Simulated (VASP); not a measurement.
# CaAl2Ge2 (P-3m1) in VASP: further runs

The runs below take CaAl2Ge2 through single point, with PBEsol.

Program: VASP 6.6.1. These are calculated values, not measurements. Logs are shortened: lines on timing, memory, paths and dates and some standing lists are left out, and cuts for length are marked.

**1. The cell of the first run**

It takes space group P-3m1 (No. 164, trigonal). Conventional cell: a = 4.198 Å, b = 4.198 Å, c = 7.134 Å, α = 90.00°, β = 90.00°, γ = 120.00°. Within 4.0 Å of Ca (site symmetry -3m) lie 6 Ge at 3.05 Å and 6 Al at 3.59 Å. Within 3.4 Å of Al (site symmetry 3m) lie 4 Ge at 2.55 to 2.64 Å and 3 Al at 3.04 Å. Within 3.4 Å of Ge (site symmetry 3m) lie 4 Al at 2.55 to 2.64 Å and 3 Ca at 3.05 Å.

**2. Single point, PBEsol (21.77 Å³/atom)**

Contents of INCAR:

```
ALGO     = Fast           # electronic algorithm
EDIFF    = 1E-6           # SCF threshold, eV
ENCUT    = 520            # plane-wave cutoff, eV
GGA      = PS             # functional
ISIF     = 2              # what is computed and relaxed
ISMEAR   = 0              # smearing method
LASPH    = T              # aspherical terms in the spheres
LCHARG   = F              # write CHGCAR
LREAL    = F              # projectors in reciprocal space
LWAVE    = F              # write WAVECAR
NBANDS   = 30             # bands
NELM     = 60             # most SCF steps
PREC     = Accurate       # precision mode
SIGMA    = 0.1            # smearing width, eV
```

Contents of KPOINTS:

```
k-points
0
Gamma
  12 12 6
```

Contents of POSCAR:

```
CaAl2Ge2
1.0
    4.1976440919      0.0000000000      0.0000000000
   -2.0988220459      3.6352664196      0.0000000000
    0.0000000000      0.0000000000      7.1341303067
Ca Al Ge
1 2 2
Direct
    0.0000000000      0.0000000000      0.0000000000
    0.3333333333      0.6666666667      0.6289242951
    0.6666666667      0.3333333333      0.3710757049
    0.3333333333      0.6666666667      0.2589170441
    0.6666666667      0.3333333333      0.7410829559
```

Potentials or basis: VASP PAW PBE potentials, release 64 (Ca_sv, Al, Ge_d).

Command:

```bash
> cat potpaw_PBE.64/Ca_sv/POTCAR potpaw_PBE.64/Al/POTCAR potpaw_PBE.64/Ge_d/POTCAR > POTCAR
> mpirun -np 1 vasp_std > vasp.out
```

OUTCAR:

```text
EDIFF = 1E-6
   ENCUT = 520
   GGA = PS
   ISIF = 2
   ISMEAR = 0
   LASPH = T
   LREAL = F
   NELM = 60
   PREC = Accurate

 ion  position               nearest neighbor table
   1  0.000  0.000  0.000-   4 3.05   5 3.05   4 3.05   5 3.05   5 3.05   4 3.05
   2  0.333  0.667  0.629-   5 2.55   5 2.55   5 2.55   4 2.64   3 3.04   3 3.04   3 3.04
   3  0.667  0.333  0.371-   4 2.55   4 2.55   4 2.55   5 2.64   2 3.04   2 3.04   2 3.04
   4  0.333  0.667  0.259-   3 2.55   3 2.55   3 2.55   2 2.64   1 3.05   1 3.05   1 3.05
   5  0.667  0.333  0.741-   2 2.55   2 2.55   2 2.55   3 2.64   1 3.05   1 3.05   1 3.05

  LATTYP: Found a hexagonal cell.
 ALAT       =     4.1976440919
 C/A-ratio  =     1.6995557867

  Lattice vectors:

 A1 = (   4.1976440919,   0.0000000000,   0.0000000000)
 A2 = (  -2.0988220459,   3.6352664196,   0.0000000000)
 A3 = (   0.0000000000,   0.0000000000,   7.1341303067)

Analysis of symmetry for initial positions (statically):
=====================================================================
 Subroutine PRICEL returns:
 Original cell was already a primitive cell.

 Routine SETGRP: Setting up the symmetry group for a
 hexagonal supercell.

 Subroutine GETGRP returns: Found 12 space group operations
 (whereof 12 operations were pure point group operations)
 out of a pool of 24 trial point group operations.

The static configuration has the point symmetry D_3d.

Analysis of symmetry for dynamics (positions and initial velocities):
=====================================================================
 Subroutine PRICEL returns:
 Original cell was already a primitive cell.

 Routine SETGRP: Setting up the symmetry group for a
 hexagonal supercell.

 Subroutine GETGRP returns: Found 12 space group operations
 (whereof 12 operations were pure point group operations)
 out of a pool of 24 trial point group operations.

The dynamic configuration has the point symmetry D_3d.

 Subroutine INISYM returns: Found 12 space group operations
 (whereof 12 operations are pure point group operations),
 and found     1 'primitive' translations

----------------------------------------------------------------------------------------

                                     Primitive cell

  volume of cell :     108.8637

  direct lattice vectors                    reciprocal lattice vectors
     4.197644092  0.000000000  0.000000000     0.238228868  0.137541501  0.000000000
    -2.098822046  3.635266420  0.000000000     0.000000000  0.275083002  0.000000000
     0.000000000  0.000000000  7.134130307     0.000000000  0.000000000  0.140171255

  length of vectors
     4.197644092  4.197644092  7.134130307     0.275083002  0.275083002  0.140171255

  position of ions in fractional coordinates (direct lattice)
     0.000000000  0.000000000  0.000000000
     0.333333333  0.666666667  0.628924295
     0.666666667  0.333333333  0.371075705
     0.333333333  0.666666667  0.258917044
     0.666666667  0.333333333  0.741082956

  ion indices of the primitive-cell ions
   primitive index   ion index
                 1           1
                 2           2
                 3           3
                 4           4
                 5           5

----------------------------------------------------------------------------------------

 KPOINTS: k-points

Automatic generation of k-mesh.
 Grid dimensions read from file:
 generate k-points for:   12   12    6

 Generating k-lattice:

  Cartesian coordinates                     Fractional coordinates (reciprocal lattice)
     0.019852406  0.011461792  0.000000000     0.083333333 -0.000000000  0.000000000
     0.000000000  0.022923584  0.000000000     0.000000000  0.083333333  0.000000000
     0.000000000  0.000000000  0.023361876     0.000000000  0.000000000  0.166666667

  Length of vectors
     0.022923584  0.022923584  0.023361876

  Shift w.r.t. Gamma in fractional coordinates (k-lattice)
     0.000000000  0.000000000  0.000000000

 Subroutine IBZKPT returns following result:
 ===========================================

 Found    100 irreducible k-points:

 Following reciprocal coordinates:
            Coordinates               Weight
  0.000000  0.000000  0.000000      1.000000
  0.083333 -0.000000  0.000000      6.000000
  0.166667  0.000000  0.000000      6.000000
  0.250000  0.000000  0.000000      6.000000
  0.333333  0.000000  0.000000      6.000000
  0.416667 -0.000000  0.000000      6.000000
[... 16 lines left out ...]
  0.166667  0.000000  0.166667      6.000000
  0.000000  0.166667  0.166667      6.000000
 [... further k-points ...]
   k-points           NKPTS =    100   k-points in BZ     NKDIM =    100   number of bands    NBANDS=     30
   number of dos      NEDOS =    301   number of ions     NIONS =      5
   total plane-waves  NPLWV =  55296
   dimension x,y,z NGX =    32 NGY =   32 NGZ =   54
   dimension x,y,z NGXF=    64 NGYF=   64 NGZF=  108
   ions per type =               1   2   2
   NGX,Y,Z   is equivalent  to a cutoff of  12.67, 12.67, 12.58 a.u.
   NGXF,Y,Z  is equivalent  to a cutoff of  25.35, 25.35, 25.17 a.u.
 SYSTEM =  unknown system
   PREC   = accura    normal or accurate (medium, high low for compatibility)
   ISTART =      0    job   : 0-new  1-cont  2-samecut
   ICHARG =      2    charge: 1-file 2-atom 10-const
   ISPIN  =      1    spin polarized calculation?
   LNONCOLLINEAR =      F non collinear calculations
   LSORBIT =      F    spin-orbit coupling
   LASPH  =      T    aspherical Exc in radial PAW
   ENCUT  =  520.0 eV  38.22 Ry    6.18 a.u.   7.80  7.80 13.26*2*pi/ulx,y,z
   NELM   =     60;   NELMIN=  2; NELMDL= -5     # of ELM steps
   EDIFF  = 0.1E-05   stopping-criterion for ELM
   LREAL  =      F    real-space projection
   EDIFFG = 0.1E-04   stopping-criterion for IOM
   NSW    =      0    number of steps for IOM
   IBRION =     -1    ionic relax: 0-MD 1-quasi-New 2-CG
   NFREE  =      0    steps in history (QN), initial steepest desc. (CG)
   ISIF   =      2    stress and relaxation
   ISYM   =      2    0-nonsym 1-usesym 2-fastsym
   POTIM  = 0.5000    time-step for ionic-motion
   TEBEG  =    0.0;   TEEND  =   0.0 temperature during run
   PSTRESS=    0.0 pullay stress
   NELECT =      44.0000    total number of electrons
   NUPDOWN=      -1.0000    fix difference up-down
   EMIN   =  10.00;   EMAX   =-10.00  energy-range for DOS
   EFERMI =   0.00;   METHOD = LEGACY
   ISMEAR =     0;   SIGMA  =   0.10  broadening in eV -4-tet -1-fermi 0-gaus
   EFERMI_NEDOS =   21; number of points for ismear=-14 and -15
   IALGO  =     68    algorithm
   IMIX   =      4    mixing-type and parameters
     AMIX     =   0.40;   BMIX     =  1.00
     AMIX_MAG =   1.60;   BMIX_MAG =  1.00
  volume/ion in A,a.u.               =      21.77       146.93
  Fermi-wavevector in a.u.,A,eV,Ry     =   1.210407  2.287338 19.933693  1.465085
  Thomas-Fermi vector in A             =   2.345955
   LORBIT       =      0    0 simple, 1 ext, 2 COOP (PROOUT), +10 PAW based schemes
   GGA     = PS    functional components
   LHFCALC =     F    Hartree Fock is set to
   AEXX    =    0.0000 exact exchange contribution
   IVDW    =     0    specifies the selected vdW correction
   LEPSILON=     F    determine dielectric tensor
   LRPA    =     F    only Hartree local field effects (RPA)
 non-spin polarized calculation
 RMM-DIIS sequential band-by-band and
 Gauss-broadening in eV      SIGMA  =   0.10
  energy-cutoff  :      520.00
  volume of cell :      108.86
 maximum number of plane-waves:      2961
   NGX = 15   NGY = 15   NGZ = 27

 number of electron      43.9999994 magnetization

 Free energy of the ion-electron system (eV)
  ---------------------------------------------------
  ext. energy  EPLUGINS =         0.00000000
  ---------------------------------------------------
  free energy    TOTEN  =       -22.22746402 eV

  energy without entropy =      -22.22496687  energy(sigma->0) =      -22.22621544

 E-fermi :   5.1792     XC(G=0):  -9.8339

 val. band max:        5.1499637620   @ k =   0.0000   0.4167   0.1667
 cond. band min:       5.2063288670   @ k =   0.0833   0.0833   0.0000
 fundamental gap:      0.0563651050
 Fermi energy:         5.1792056604

 k-point     1 :       0.0000    0.0000    0.0000
  band No.  band energies     occupation
      1     -35.7519      2.00000
      2     -18.7412      2.00000
      3     -18.7412      2.00000
      4     -18.7392      2.00000
      5     -18.7392      2.00000
      6     -18.7335      2.00000
[... 22 lines left out ...]
     29       7.9919      0.00000
     30       8.0130      0.00000

 k-point     2 :       0.0833   -0.0000    0.0000
  band No.  band energies     occupation
      1     -35.7516      2.00000
      2     -18.7413      2.00000
      3     -18.7412      2.00000
      4     -18.7393      2.00000
      5     -18.7388      2.00000
      6     -18.7333      2.00000
[... 22 lines left out ...]
     29       8.0745      0.00000
     30       8.2154      0.00000

 k-point     3 :       0.1667    0.0000    0.0000
  band No.  band energies     occupation
      1     -35.7508      2.00000
      2     -18.7417      2.00000
      3     -18.7412      2.00000
      4     -18.7394      2.00000
      5     -18.7379      2.00000
      6     -18.7328      2.00000
[... 22 lines left out ...]
     29       8.3615      0.00000
     30       9.1717      0.00000

 k-point     4 :       0.2500    0.0000    0.0000
  band No.  band energies     occupation
      1     -35.7498      2.00000
      2     -18.7423      2.00000
      3     -18.7412      2.00000
      4     -18.7397      2.00000
      5     -18.7367      2.00000
      6     -18.7321      2.00000
[... 616 lines left out ...]
     29       8.2362      0.00000
     30       8.5593      0.00000

 k-point    23 :       0.1667    0.0000    0.1667
  band No.  band energies     occupation
      1     -35.7508      2.00000
      2     -18.7422      2.00000
      3     -18.7409      2.00000
      4     -18.7403      2.00000
      5     -18.7369      2.00000
      6     -18.7327      2.00000
[... 22 lines left out ...]
     29       8.8549      0.00000
     30       9.1837      0.00000

 k-point    24 :       0.0000    0.1667    0.1667
  band No.  band energies     occupation
      1     -35.7508      2.00000
      2     -18.7423      2.00000
      3     -18.7405      2.00000
      4     -18.7389      2.00000
      5     -18.7386      2.00000
      6     -18.7327      2.00000
[... 22 lines left out ...]
     29       8.6125      0.00000
     30       9.4989      0.00000

 [... further k-points ...]

------------------------ aborting loop because EDIFF is reached ----------------------------------------

  FORCE on cell =-STRESS in cart. coord.  units (eV):
  Direction    XX          YY          ZZ          XY          YZ          ZX
  --------------------------------------------------------------------------------------
  -------------------------------------------------------------------------------------
  Total       -1.2482348     -1.2482348     -1.2214543     -0.0000000      0.0000000      0.0000000
  in kB      -18.3706266    -18.3706266    -17.9764899     -0.0000000      0.0000000      0.0000000
  external PRESSURE =     -18.2392477 kB  Pullay stress =       0.0000000 kB

 VOLUME and BASIS-vectors are now :
 -----------------------------------------------------------------------------
  energy-cutoff  :      520.00
  volume of cell :      108.86
      direct lattice vectors                 reciprocal lattice vectors
     4.197644092  0.000000000  0.000000000     0.238228868  0.137541501  0.000000000
    -2.098822046  3.635266420  0.000000000     0.000000000  0.275083002  0.000000000
     0.000000000  0.000000000  7.134130307     0.000000000  0.000000000  0.140171255

 POSITION                                       TOTAL-FORCE (eV/Angst)
 -----------------------------------------------------------------------------------
      0.00000      0.00000      0.00000        -0.000000     -0.000000      0.000000
     -0.00000      2.42351      4.48683         0.000000     -0.000000      0.006062
      2.09882      1.21176      2.64730         0.000000     -0.000000     -0.006062
     -0.00000      2.42351      1.84715        -0.000000      0.000000      0.006760
      2.09882      1.21176      5.28698         0.000000     -0.000000     -0.006760
 -----------------------------------------------------------------------------------
    total drift:                                0.000000      0.000000      0.000000

  FREE ENERGIE OF THE ION-ELECTRON SYSTEM (eV)
  ---------------------------------------------------
  free  energy   TOTEN  =       -22.2274640191 eV

  energy  without entropy=      -22.2249668663  energy(sigma->0) =      -22.22621544
```

Wall time 21 min (1 thread of Intel Xeon 8259CL, shared host); peak memory 0.42 GiB.

What came out:

* Free energy: -22.2275 eV
* Pressure: -1.8 GPa
* Largest force: 0.007 eV/Å
* Band gap on the k mesh: zero (bands 22 and 23 overlap by 0.49 eV)

Forces on the atoms (eV/Å):
```
Ca   0.000  0.000  0.000
Al   0.000  0.000  0.006
Al   0.000  0.000 -0.006
Ge   0.000  0.000  0.007
Ge   0.000  0.000 -0.007
```

Caveat: the PAW data sets were made with another functional, which shifts forces and pressure a little.

**3. Single point, PBEsol (22.41 Å³/atom)**

This run uses another cell than the first one, of 22.41 Å³/atom.

Contents of INCAR:

```
SYSTEM = CaAl2Ge2
PREC = Accurate ; ENCUT = 520
EDIFF = 1E-7 ; ISMEAR = 0
SIGMA = 0.1 ; LREAL = .False.
LASPH = .True. ; NELM = 60
ALGO = Fast ; ISIF = 2
LWAVE = .False. ; LCHARG = .False.
GGA = PS ; NBANDS = 30
```

Contents of KPOINTS:

```
regular mesh
0
Gamma
  12 12 6
  0 0 0
```

Contents of POSCAR:

```
CaAl2Ge2
1.0
    4.2303424338      0.0000000000      0.0000000000
   -2.1151712169      3.6635840144      0.0000000000
    0.0000000000      0.0000000000      7.2288607145
Ca Al Ge
1 2 2
Direct
    0.0000000000      0.0000000000      0.0000000000
    0.3333333333      0.6666666667      0.6284516197
    0.6666666667      0.3333333333      0.3715483803
    0.3333333333      0.6666666667      0.2610340421
    0.6666666667      0.3333333333      0.7389659579
```

Potentials or basis: VASP PAW PBE potentials, release 64 (Ca_sv, Al, Ge_d).

Command:

```bash
> cat potpaw_PBE.64/Ca_sv/POTCAR potpaw_PBE.64/Al/POTCAR potpaw_PBE.64/Ge_d/POTCAR > POTCAR
> mpirun -np 1 vasp_std > vasp.out
```

It took 25 min on 1 thread of Intel Xeon 8259CL, shared host; peak memory 0.43 GiB.

Results (log left out):

| Property | Result |
| --- | --- |
| Free energy | -22.1812 eV |
| Pressure | -3.1 GPa |
| Largest force | 0.010 eV/Å |
| Band gap on the k mesh | zero (bands 22 and 23 overlap by 0.46 eV) |

Forces in eV/Å, atoms in the order of the input:
```
Ca   0.000  0.000  0.000
Al   0.000  0.000  0.005
Al   0.000  0.000 -0.005
Ge   0.000  0.000  0.010
Ge   0.000  0.000 -0.010
```

Levels at points of the mesh, in eV from the Fermi level:
```
           k point  band 19  band 20  band 21  band 22  band 23  band 24  band 25  band 26
(0.00, 0.00, 0.00)    -1.32    -0.18     0.28     0.28     0.57     1.43     1.91     2.19
(0.50, 0.00, 0.00)    -3.02    -2.42    -2.20    -1.23    -0.19     2.06     2.26     3.32
(0.00, 0.00, 0.50)    -1.01    -1.01    -0.44    -0.44     0.16     1.66     1.96     1.96
(0.50, 0.00, 0.50)    -2.50    -2.45    -1.10    -1.04     0.41     0.60     1.28     1.74
```

Caveat: the cell stands under tension; the PAW data sets were made with another functional, which shifts forces and pressure a little.

**4. Single point, PBEsol (23.25 Å³/atom)**

This run uses another cell than the first one, of 23.25 Å³/atom.

Contents of INCAR:

```
SYSTEM = CaAl2Ge2
PREC     = Accurate       ! precision mode
ENCUT    = 520            ! plane-wave cutoff, eV
EDIFF    = 1E-6           ! SCF threshold, eV
ISMEAR   = 0              ! smearing method
SIGMA    = 0.1            ! smearing width, eV
LREAL    = .False.        ! projectors in reciprocal space
LASPH    = .True.         ! aspherical terms in the spheres
NELM     = 60             ! most SCF steps
ALGO     = Fast           ! electronic algorithm
ISIF     = 2              ! what is computed and relaxed
LWAVE    = .False.        ! write WAVECAR
LCHARG   = .False.        ! write CHGCAR
GGA      = PS             ! functional
NBANDS   = 30             ! bands
```

KPOINTS is that of step 3.

Contents of POSCAR:

```
CaAl2Ge2
1.0
    4.2737854698      0.0000000000      0.0000000000
   -2.1368927349      3.7012067872      0.0000000000
    0.0000000000      0.0000000000      7.3499145105
Ca Al Ge
1 2 2
Direct
    0.0000000000      0.0000000000      0.0000000000
    0.3333333333      0.6666666667      0.6278578895
    0.6666666667      0.3333333333      0.3721421105
    0.3333333333      0.6666666667      0.2637459888
    0.6666666667      0.3333333333      0.7362540112
```

Command:

```bash
> cat potpaw_PBE.64/Ca_sv/POTCAR potpaw_PBE.64/Al/POTCAR potpaw_PBE.64/Ge_d/POTCAR > POTCAR
> mpirun -np 1 vasp_std > vasp.out
```

It took 18 min on 1 thread of Intel Xeon 8259CL, shared host; peak memory 0.45 GiB.

Results (log left out):

- Free energy: -22.0791 eV
- Pressure: -4.7 GPa
- Largest force: 0.008 eV/Å
- Band gap on the k mesh: zero (bands 22 and 23 overlap by 0.43 eV)

Forces in eV/Å, atoms in the order of the input:
```
Ca   0.000  0.000  0.000
Al   0.000  0.000  0.006
Al   0.000  0.000 -0.006
Ge   0.000  0.000  0.008
Ge   0.000  0.000 -0.008
```

Levels at points of the mesh, in eV from the Fermi level:
```csv
k point,band 19,band 20,band 21,band 22,band 23,band 24,band 25,band 26
"(0.00, 0.00, 0.00)",-1.27,-0.29,0.27,0.27,0.49,1.33,1.74,2.18
"(0.50, 0.00, 0.00)",-2.94,-2.36,-2.12,-1.18,-0.16,1.97,2.17,3.19
"(0.00, 0.00, 0.50)",-0.99,-0.99,-0.38,-0.38,0.02,1.55,1.97,1.97
"(0.50, 0.00, 0.50)",-2.43,-2.40,-1.09,-1.01,0.41,0.64,1.22,1.60
```

Caveat: the cell stands under tension; the PAW data sets were made with another functional, which shifts forces and pressure a little.

**5. Summary**

```csv
cell,further INCAR settings,gap on the mesh (eV),pressure (GPa),largest force (eV/Å)
"a = 4.198, b = 4.198, c = 7.134 Å, angles 90.0, 90.0, 120.0°, 5 atoms, atomic positions A",ALGO = Fast; EDIFF = 1e-06; NBANDS = 30,none,-1.8,0.01
"a = 4.230, b = 4.230, c = 7.229 Å, angles 90.0, 90.0, 120.0°, 5 atoms, atomic positions B",ALGO = Fast; EDIFF = 1e-07; NBANDS = 30,none,-3.1,0.01
"a = 4.274, b = 4.274, c = 7.350 Å, angles 90.0, 90.0, 120.0°, 5 atoms, atomic positions C",ALGO = Fast; EDIFF = 1e-06; NBANDS = 30,none,-4.7,0.01
```

Alike in all rows: task single point; level PBEsol; potentials or basis VASP PAW PBE potentials, release 64 (Ca_sv, Al, Ge_d); no spin polarisation; k mesh 12 × 12 × 6; cutoff (eV) 520; smearing gaussian 0.1 eV.

Caveats: the PAW data sets were made with another functional, which shifts forces and pressure a little; the cell stands under tension (at least some runs).

Total energies depend on the potentials used, so only differences within one code and one set of settings carry meaning.

The gap in the log of VASP goes by the Fermi energy; the results here count the filled bands.